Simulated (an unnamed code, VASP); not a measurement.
**Cross-check of Co3Sn2S2 between VASP and the unnamed code**

Aim: how closely do two programs agree when they are given the same cell, functional and k mesh? The cell is taken from a series of VASP runs on this material, whose earlier steps may have relaxed, scaled or displaced it; both programs get it as it stands.

Calculated with the unnamed code; plane waves, with VASP 6.6.1 beside it; band structure at r2SCAN, band structure at LDA, DFT+U and band structure at r2SCAN, DFT+U.

In doubt: on Fe and Co compounds r2SCAN can change the orbital order between nearby geometries, unless the shell is half filled, which bears on forces and vibrations.

**1. Set-up**

It takes space group R-3m (No. 166, trigonal). Conventional cell: a = 5.357 Å, b = 5.357 Å, c = 13.127 Å, α = 90.00°, β = 90.00°, γ = 120.00°. Nearest to Sn lie 6 Co at 2.68 Å and 6 S at 3.16 Å. Sn has 6 Co at 2.68 Å and 2 S at 2.85 Å nearest. Nearest to Co lie 2 S at 2.17 Å. Nearest to S lie 3 Co at 2.17 Å and 4 Sn at 2.85 to 3.16 Å. Farther neighbours and most contacts between anions are not listed.

As a file:

```xyz
7
Lattice="2.6787 1.5465 4.3758 -2.6787 1.5465 4.3758 0.0000 -3.0931 4.3758" Properties=species:S:1:pos:R:3 pbc="T T T"
Sn    0.0000    0.0000    0.0000
Sn    0.0000    0.0000    6.5637
Co   -1.3393    0.7733    2.1879
Co    1.3393    0.7733    2.1879
Co    0.0000   -1.5465    2.1879
S     0.0000    0.0000    9.4123
S     0.0000    0.0000    3.7151
```

**2. VASP: band structure, r2SCAN**

With cell and atoms fixed, the geometry can't cause a difference; cores, projectors, grids and the points listed under the comparison can.

Lines of VASP's logs that name or quote its potential files are left out.

INCAR

```
SYSTEM = Co3Sn2S2
PREC = Accurate
ENCUT = 350
EDIFF = 1E-06
NELM = 100
ISMEAR = 0
SIGMA = 0.03
LREAL = .FALSE.
ALGO = Normal
METAGGA = R2SCAN
LASPH = .TRUE.
NBANDS = 60
ISPIN = 2
MAGMOM = 0 0 2 2 2 0 0
LMAXMIX = 4
LORBIT = 11
LWAVE = .FALSE.
LCHARG = .FALSE.
KPAR = 8
```

POSCAR

```
Co3Sn2S2
1.0
    2.6786950000      1.5465452793      4.3758000000
   -2.6786950000      1.5465452793      4.3758000000
    0.0000000000     -3.0930905587      4.3758000000
Sn Co S
2 3 2
Direct
    0.0000000000      0.0000000000      0.0000000000
    0.5000000000      0.5000000000      0.5000000000
    0.0000000000      0.5000000000      0.0000000000
    0.5000000000      0.0000000000      0.0000000000
    0.0000000000      0.0000000000      0.5000000000
    0.7170000000      0.7170000000      0.7170000000
    0.2830000000      0.2830000000      0.2830000000
```

KPOINTS

```
Automatic mesh
0
Gamma
6 6 6
0 0 0
```

KPOINTS_OPT

```
Line mode
8
Line-mode
Reciprocal
  0.00000000   0.00000000   0.00000000 GAMMA
  0.50000000   0.00000000   0.00000000 L

  0.50000000   0.00000000   0.00000000 L
  0.50000000   0.24994252  -0.24994252 B1

  0.75005748   0.50000000   0.24994252 B
  0.50000000   0.50000000   0.50000000 Z

  0.50000000   0.50000000   0.50000000 Z
  0.00000000   0.00000000   0.00000000 GAMMA

  0.00000000   0.00000000   0.00000000 GAMMA
  0.37497126   0.00000000  -0.37497126 X

  0.62502874   0.37497126   0.00000000 Q
  0.50000000   0.50000000   0.00000000 F

  0.50000000   0.50000000   0.00000000 F
  0.62502874   0.62502874   0.24994252 P1

  0.62502874   0.62502874   0.24994252 P1
  0.50000000   0.50000000   0.50000000 Z

  0.50000000   0.00000000   0.00000000 L
  0.75005748   0.37497126   0.37497126 P
```

PAW data sets: Sn_d, Co and S (PBE family, release 64).

Launch:

```bash
$ mpirun -np 8 vasp_std
```

Numbers of over 12 decimals in the logs are rounded to 6 here.

What it wrote:

```text
[banner, memory and clock lines left out]
running    8 mpi-ranks, on    1 nodes
 distrk:  each k-point on    1 cores,    8 groups
 distr:  one band on    1 cores,    1 groups

 POSCAR found type information on POSCAR SnCoS
 POSCAR found :  3 types and       7 ions
|                                                                             |
|           W    W    AA    RRRRR   N    N  II  N    N   GGGG   !!!           |
|           W    W   A  A   R    R  NN   N  II  NN   N  G    G  !!!           |
|           W    W  A    A  R    R  N N  N  II  N N  N  G       !!!           |
|           W WW W  AAAAAA  RRRRR   N  N N  II  N  N N  G  GGG   !            |
|           WW  WW  A    A  R   R   N   NN  II  N   NN  G    G                |
|           W    W  A    A  R    R  N    N  II  N    N   GGGG   !!!           |
|                                                                             |
|     For optimal performance we recommend to set                             |
|       NCORE = 2 up to number-of-cores-per-socket                            |
|     NCORE specifies how many cores store one orbital (NPAR=cpu/NCORE).      |
|     This setting can greatly improve the performance of VASP for DFT.       |
|     The default, NCORE=1 might be grossly inefficient on modern             |
|     multi-core architectures or massively parallel machines. Do your        |
|     Unfortunately you need to use the default for GW and RPA                |
|     calculations (for HF NCORE is supported but not extensively tested      |
|     yet).                                                                   |
|                                                                             |

|                                                                             |
|               ----> ADVICE to this user running VASP <----                  |
|                                                                             |
|     You enforced a specific xc type in the INCAR file but a different       |
|     [... a line on the potential file left out ...]
|     I HOPE YOU KNOW WHAT YOU ARE DOING!                                     |
|                                                                             |

 LDA part: xc-table for (None), standard interpolation
 POSCAR, INCAR and KPOINTS ok, starting setup
 FFT: planning ... GRIDC
 FFT: planning ... GRID_SOFT
 FFT: planning ... GRID
 WAVECAR not read
 entering main loop
       N       E                     dE             d eps       ncg     rms          rms(c)
DAV:   1     0.516826965666E+03    0.51683E+03   -0.21264E+04  8268   0.128E+03
DAV:   2    -0.214248611694E+02   -0.53825E+03   -0.49467E+03  7696   0.371E+02
DAV:   3    -0.115871352044E+03   -0.94446E+02   -0.90039E+02  8332   0.140E+02
DAV:   4    -0.120919786149E+03   -0.50484E+01   -0.50110E+01  9028   0.357E+01
DAV:   5    -0.121062884953E+03   -0.14310E+00   -0.14304E+00 10208   0.555E+00    0.264E+01
DAV:   6    -0.120706527206E+03    0.35636E+00   -0.48170E+01  9208   0.814E+01    0.378E+01
DAV:   7    -0.106744782492E+03    0.13962E+02   -0.17502E+01  9420   0.559E+01    0.915E+00
DAV:   8    -0.107133889663E+03   -0.38911E+00   -0.19420E+00 10940   0.128E+01    0.541E+00
DAV:   9    -0.107236100709E+03   -0.10221E+00   -0.48686E-01 10072   0.561E+00    0.217E+00
DAV:  10    -0.107252538838E+03   -0.16438E-01   -0.90341E-02  9480   0.225E+00    0.102E+00
DAV:  11    -0.107262868262E+03   -0.10329E-01   -0.16942E-02  9608   0.833E-01    0.607E-01
DAV:  12    -0.107266124962E+03   -0.32567E-02   -0.39358E-03 10156   0.357E-01    0.184E-01
DAV:  13    -0.107266759686E+03   -0.63472E-03   -0.90677E-04  9564   0.204E-01    0.920E-02
DAV:  14    -0.107266844316E+03   -0.84631E-04   -0.18904E-04  9312   0.745E-02    0.512E-02
DAV:  15    -0.107266887591E+03   -0.43275E-04   -0.39709E-05  9552   0.373E-02    0.207E-02
DAV:  16    -0.107266895280E+03   -0.76890E-05   -0.15878E-05  8228   0.272E-02    0.105E-02
DAV:  17    -0.107266896003E+03   -0.72329E-06   -0.25971E-06  6848   0.957E-03
   1 F= -.10726690E+03 E0= -.10726618E+03  d E =-.143679E-02  mag=     1.0000
 Start KPOINTS_OPT (optional k-point list driver)
k-point batch [1-32\72]
       N       E                     dE             ncg
DAV:   1     0.196047731246E+05   -0.12898E+05     8240
DAV:   2     0.275533982571E+04   -0.16849E+05     7688
DAV:   3    -0.174870679074E+03   -0.29302E+04     8420
DAV:   4    -0.327051834656E+03   -0.15218E+03     8956
DAV:   5    -0.331402469189E+03   -0.43506E+01    10824
DAV:   6    -0.331515375568E+03   -0.11291E+00    11552
DAV:   7    -0.331517227716E+03   -0.18521E-02    10952
DAV:   8    -0.331517291349E+03   -0.63634E-04    10908
DAV:   9    -0.331517292449E+03   -0.10999E-05     6340
DAV:  10    -0.331517292729E+03   -0.27936E-06     5688
[...]
k-point batch [65-72\72]
       N       E                     dE             ncg
DAV:   1     0.398173381179E+05   -0.60058E+04     2108
DAV:   2     0.355601692388E+05   -0.42572E+04     1928
DAV:   3     0.348009436373E+05   -0.75923E+03     2108
DAV:   4     0.347597340854E+05   -0.41210E+02     2168
DAV:   5     0.347585689132E+05   -0.11652E+01     2624
DAV:   6     0.347585370998E+05   -0.31813E-01     2916
DAV:   7     0.347585366986E+05   -0.40118E-03     2656
DAV:   8     0.347585366827E+05   -0.15967E-04     2732
DAV:   9     0.347585366824E+05   -0.23677E-06     1504
```

OUTCAR, selected parts (step 2):

```text
ion  position               nearest neighbor table
   1  0.000  0.000  0.000-   3 2.68   4 2.68   3 2.68   4 2.68   5 2.68   5 2.68   6 3.16   7 3.16
                             6 3.16   7 3.16   6 3.16   7 3.16
   2  0.500  0.500  0.500-   5 2.68   5 2.68   4 2.68   3 2.68   3 2.68   4 2.68   6 2.85   7 2.85

  LATTYP: Found a trigonal (rhomboedric) cell.
 ALAT       =     5.3586224763
 COS(alpha) =     0.5002299723

 Subroutine GETGRP returns: Found 12 space group operations
 (whereof 12 operations were pure point group operations)

The static configuration has the point symmetry D_3d.

 Found     32 irreducible k-points:

   k-points           NKPTS =     32   k-points in BZ     NKDIM =     32   number of bands    NBANDS=     60

   dimension x,y,z NGX =    36 NGY =   36 NGZ =   36
   dimension x,y,z NGXF=    72 NGYF=   72 NGZF=   72

   ENCUT  =  350.0 eV  25.72 Ry    5.07 a.u.   8.17  8.17  8.17*2*pi/ulx,y,z

   NELECT =      67.0000    total number of electrons

 k-points in reciprocal lattice and weights: Automatic mesh
   0.00000000  0.00000000  0.00000000       0.005
   0.16666667  0.00000000  0.00000000       0.028
   0.33333333  0.00000000  0.00000000       0.028
   0.50000000  0.00000000  0.00000000       0.014
   0.16666667  0.16666667  0.00000000       0.028
   0.33333333  0.16666667  0.00000000       0.056
   0.50000000  0.16666667  0.00000000       0.056
  -0.33333333  0.16666667  0.00000000       0.056
  -0.16666667  0.16666667  0.00000000       0.028
[...]
-0.33333333  0.50000000  0.33333333       0.028
   0.50000000  0.50000000  0.50000000       0.005

 average (electrostatic) potential at core
       1-103.1315       2-102.9785       3 -83.4965       4 -83.4965       5 -83.4965
       6 -85.8916       7 -85.8916

 E-fermi :   9.5694

 spin component 1
 k-point     1 :       0.0000    0.0000    0.0000
  band No.  band energies     occupation
    ...
     32       8.6666      1.00000
     33       8.6666      1.00000
     34       9.0493      1.00000
     35       9.5050      0.99880
     36       9.5050      0.99880
     37       9.8192      0.00000
     38      10.4047      0.00000
     39      13.2999      0.00000
     40      13.2999      0.00000
     41      13.7147      0.00000
    ...

 k-point     2 :       0.1667    0.0000    0.0000
  band No.  band energies     occupation
    ...
     31       8.4126      1.00000
     32       8.6932      1.00000
     33       8.7456      1.00000
     34       9.1991      1.00000
     35       9.5651      0.58093
     36       9.6452      0.00018
     37      10.4455      0.00000
     38      10.6180      0.00000
     39      12.7567      0.00000
     40      12.9427      0.00000
    ...

 k-point     3 :       0.3333    0.0000    0.0000
  band No.  band energies     occupation
    ...
     31       8.4819      1.00000
     32       8.5974      1.00000
     33       8.9489      1.00000
     34       9.5306      0.96627
     35       9.5339      0.95286
     36      10.2376      0.00000
     37      10.5427      0.00000
     38      12.0049      0.00000
     39      12.3929      0.00000
     40      12.5461      0.00000
    ...

 k-point     4 :       0.5000    0.0000    0.0000
  band No.  band energies     occupation
    ...
     29       8.3003      1.00000
     30       8.3084      1.00000
     31       8.5334      1.00000
     32       8.5376      1.00000
     33       9.1867      1.00000
     34       9.6391      0.00051
     35       9.7253      0.00000
     36      10.1504      0.00000
     37      11.0577      0.00000
     38      11.6541      0.00000
    ...

 k-point     5 :       0.1667    0.1667    0.0000
  band No.  band energies     occupation
    ...
     30       8.3662      1.00000
     31       8.4122      1.00000
     32       8.6663      1.00000
     33       8.7338      1.00000
     34       9.1165      1.00000
     35       9.7674      0.00000
     36       9.9605      0.00000
     37      10.3941      0.00000
     38      10.7921      0.00000
     39      12.3843      0.00000
    ...

 k-point     6 :       0.3333    0.1667    0.0000
  band No.  band energies     occupation
    ...
     30       8.3749      1.00000
     31       8.4430      1.00000
     32       8.6870      1.00000
     33       8.7939      1.00000
     34       9.2342      1.00000
     35       9.9490      0.00000
     36      10.3531      0.00000
     37      11.0663      0.00000
     38      11.7024      0.00000
     39      11.8129      0.00000
    ...

  Total       -1.2468202     -1.2468202     -2.5918474      0.0000000      0.0000000     -0.0000000
  in kB      -18.3662203    -18.3662203    -38.1790739      0.0000000      0.0000000     -0.0000000
  external PRESSURE =     -24.9705048 kB  Pullay stress =       0.0000000 kB

  energy-cutoff  :      350.00
  volume of cell :      108.77
      direct lattice vectors                 reciprocal lattice vectors
     2.678695000  1.546545279  4.375800000     0.186658056  0.107767079  0.076176547
    -2.678695000  1.546545279  4.375800000    -0.186658056  0.107767079  0.076176547
     0.000000000 -3.093090559  4.375800000     0.000000000 -0.215534157  0.076176547

 POSITION                                       TOTAL-FORCE (eV/Angst)
 -----------------------------------------------------------------------------------
      0.00000      0.00000      0.00000         0.000000     -0.000000     -0.000000
      0.00000     -0.00000      6.56370         0.000000     -0.000000      0.000000
     -1.33935      0.77327      2.18790         0.000000     -0.000000     -0.000000
      1.33935      0.77327      2.18790         0.000000     -0.000000      0.000000
      0.00000     -1.54655      2.18790        -0.000000     -0.000000      0.000000
      0.00000     -0.00000      9.41235         0.000000     -0.000000      0.740685
      0.00000     -0.00000      3.71505         0.000000      0.000000     -0.740685
 -----------------------------------------------------------------------------------
    total drift:                               -0.000000      0.000000     -0.000000

  FREE ENERGIE OF THE ION-ELECTRON SYSTEM (eV)
  ---------------------------------------------------
  free  energy   TOTEN  =      -107.2668960034 eV

  energy  without entropy=     -107.2654592173  energy(sigma->0) =     -107.26617761

 total charge
# of ion       s       p       d       tot
------------------------------------------
    1        1.143   1.066  10.035  12.245
    2        1.147   1.098  10.042  12.286
    3        0.418   0.559   7.474   8.451
    4        0.418   0.559   7.474   8.451
    5        0.418   0.559   7.474   8.451
    6        1.332   2.379   0.000   3.711
    7        1.332   2.379   0.000   3.711
--------------------------------------------------
tot          6.208   8.598  42.498  57.305

 magnetization (x)
# of ion       s       p       d       tot
------------------------------------------
    1        0.003  -0.050  -0.010  -0.057
    2        0.014  -0.054  -0.010  -0.050
    3       -0.001  -0.016   0.446   0.429
    4       -0.001  -0.016   0.446   0.429
    5       -0.001  -0.016   0.446   0.429
    6       -0.002  -0.011   0.000  -0.012
    7       -0.002  -0.011   0.000  -0.012
--------------------------------------------------
tot          0.010  -0.172   1.320   1.157

[... 6 further parts left out ...]
```

The run ends at a pressure of -2.50 GPa, with forces up to 0.74 eV/Å.

[end of part 1 of 3]

[Lines on the potential files, build, host, timing and source positions are cut from VASP's logs without a mark.]

[Logs are printed without paths, hosts, clocks, repeated set-up lines and the standing remarks that a program may print on its own settings, such as how far it seeks lower states.]

[Hosts, paths, dates, database ids (printed as entryN), source tags and the programs' standing remarks are cut or masked in the printed files.]
